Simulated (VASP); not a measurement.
**From an unnamed-code input to VASP: RbCaBr₃ (database structure)**

Unnamed-code input

```yaml
crystal:
  lattice:
    - [5.6743619515, 0.0, 0.0]
    - [0.0, 5.6743619515, 0.0]
    - [0.0, 0.0, 5.6743619515]
  atoms:
    - { symbol: Rb, position: [0.5, 0.5, 0.5] }
    - { symbol: Ca, position: [0.0, 0.0, 0.0] }
    - { symbol: Br, position: [0.5, 0.0, 0.0] }
    - { symbol: Br, position: [0.0, 0.5, 0.0] }
    - { symbol: Br, position: [0.0, 0.0, 0.5] }
kpoints:
  mp_grid: { grid: [4, 4, 4] }
  band_path:
    path: [[0.0, 0.0, 0.0], [0.0, 0.5, 0.0], [0.5, 0.5, 0.0], [0.5, 0.5, 0.5]]
    npoints: 1
hamiltonian:
  xc: r2scan
scf:
  occupations: { method: fixed }
  n_extra_bands: 5
output:
  forces: true
  stress: true
  eigenvalues: true
```

Write VASP inputs for this cell and level of theory.



INCAR

```
LCHARG = .FALSE.
ISIF = 2
EDIFF = 1E-7
SIGMA = 0.01
PREC = Accurate
ENCUT = 520
ALGO = Normal
ISMEAR = 0
NBANDS = 28
IBRION = -1
LWAVE = .FALSE.
LREAL = .FALSE.
METAGGA = R2SCAN
NSW = 0
NELM = 120
LASPH = .TRUE.
```

KPOINTS

```
KPOINTS created by Atomic Simulation Environment
0
Gamma
4 4 4
0 0 0
```

KPOINTS_OPT

```
special points
4
Reciprocal
0.0000000000 0.0000000000 0.0000000000 1
0.0000000000 0.5000000000 0.0000000000 1
0.5000000000 0.5000000000 0.0000000000 1
0.5000000000 0.5000000000 0.5000000000 1
```

POSCAR

```
Rb Ca Br
 1.0000000000000000
     5.6743619515224522   -0.0000000000000000    0.0000000000000000
    -0.0000000000000000    5.6743619515224522   -0.0000000000000000
     0.0000000000000000   -0.0000000000000000    5.6743619515224522
 Rb  Ca  Br
   1   1   3
Cartesian
  2.8371809757612256  2.8371809757612256  2.8371809757612256
  0.0000000000000000 -0.0000000000000000 -0.0000000000000000
  2.8371809757612256 -0.0000000000000000  0.0000000000000000
 -0.0000000000000000  2.8371809757612256 -0.0000000000000000
  0.0000000000000000 -0.0000000000000000  2.8371809757612256
```

VASP ran with the recommended PBE PAW datasets (40 valence electrons in the cell). Other inputs would serve too.

|  | unnamed code | VASP |
| --- | --- | --- |
| gap between bands v and c | 4.82 eV | 4.82 eV |
| least direct gap | 5.12 eV | 5.12 eV |
| pressure | 0.0 GPa | 0.1 GPa |

The two codes use different PAW datasets and cutoffs. VASP's cell holds 40 valence electrons and the unnamed code's 40. The unnamed code's stress includes a Pulay correction; VASP's doesn't.

Run time: the r2SCAN single point behind this (5 atoms in its input) needed 2.5 min of wall time on one MPI rank of Intel Xeon Platinum 8488C. Launch command: `mpirun -np 1 vasp_std`. The host was shared with other jobs, which can slow a run.
